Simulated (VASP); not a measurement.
From VASP inputs to the unnamed code: TlBr (strained database structure)

INCAR

```
SIGMA = 0.01
LCHARG = .FALSE.
NSW = 0
NELM = 120
ALGO = Normal
ISMEAR = 0
LASPH = .TRUE.
NBANDS = 17
METAGGA = R2SCAN
PREC = Accurate
LWAVE = .FALSE.
IBRION = -1
ENCUT = 520
LREAL = .FALSE.
ISIF = 2
EDIFF = 1E-7
```

KPOINTS

```
KPOINTS created by Atomic Simulation Environment
0
Gamma
6 6 6
0 0 0
```

KPOINTS_OPT

```
special points
7
Reciprocal
0.0000000000 0.0000000000 0.0000000000 1
0.5000000000 0.0000000000 0.5000000000 1
0.6250000000 0.2500000000 0.6250000000 1
0.3750000000 0.3750000000 0.7500000000 1
0.5000000000 0.5000000000 0.5000000000 1
0.5000000000 0.2500000000 0.7500000000 1
0.0000000000 0.0000000000 0.5000000000 1
```

POSCAR

```
Tl Br
 1.0000000000000000
     0.0000000000000000    3.1362753514000001    3.3016900214999998
     3.3016900214999998    0.0000000000000000    3.3016900214999998
     3.3016900214999998    3.1362753514000001    0.0000000000000000
 Tl  Br
   1   1
Cartesian
  0.0000000000000000  0.0000000000000000  0.0000000000000000
  3.3016900214999998  3.1362753514000001  3.3016900214999998
```

VASP ran with the recommended PBE PAW datasets (20 valence electrons in the cell).

Problem. Translate these files to an unnamed-code input.

Solution. 

```yaml
crystal:
  lattice:
    - [0.0, 3.1362753514, 3.3016900215]
    - [3.3016900215, 0.0, 3.3016900215]
    - [3.3016900215, 3.1362753514, 0.0]
  atoms:
    - { symbol: Tl, position: [0.0, 0.0, 0.0] }
    - { symbol: Br, position: [0.5, 0.5, 0.5] }
kpoints:
  mp_grid: { grid: [6, 6, 6] }
  band_path:
    path:
      - [0.0, 0.0, 0.0]
      - [0.5, 0.0, 0.5]
      - [0.625, 0.25, 0.625]
      - [0.375, 0.375, 0.75]
      - [0.5, 0.5, 0.5]
      - [0.5, 0.25, 0.75]
      - [0.0, 0.0, 0.5]
    npoints: 1
hamiltonian:
  xc: r2scan
scf:
  occupations: { method: fixed }
  n_extra_bands: 4
output:
  forces: true
  stress: true
  eigenvalues: true
```

Other inputs would serve too.

|  | VASP | unnamed code |
| --- | --- | --- |
| gap between bands v and c | 2.12 eV | 2.11 eV |
| least direct gap | 2.12 eV | 2.11 eV |
| pressure | 2.3 GPa | 2.3 GPa |

Each program uses its own PAW datasets. VASP's cell holds 20 valence electrons and the unnamed code's 20. The unnamed code's stress includes a Pulay correction; VASP's doesn't.

The r2SCAN single point behind this (2 atoms in its input) took 90 s of wall time on one MPI rank of Intel Xeon Platinum 8488C. Launch command: `mpirun -np 1 vasp_std`. The host was shared with other jobs.
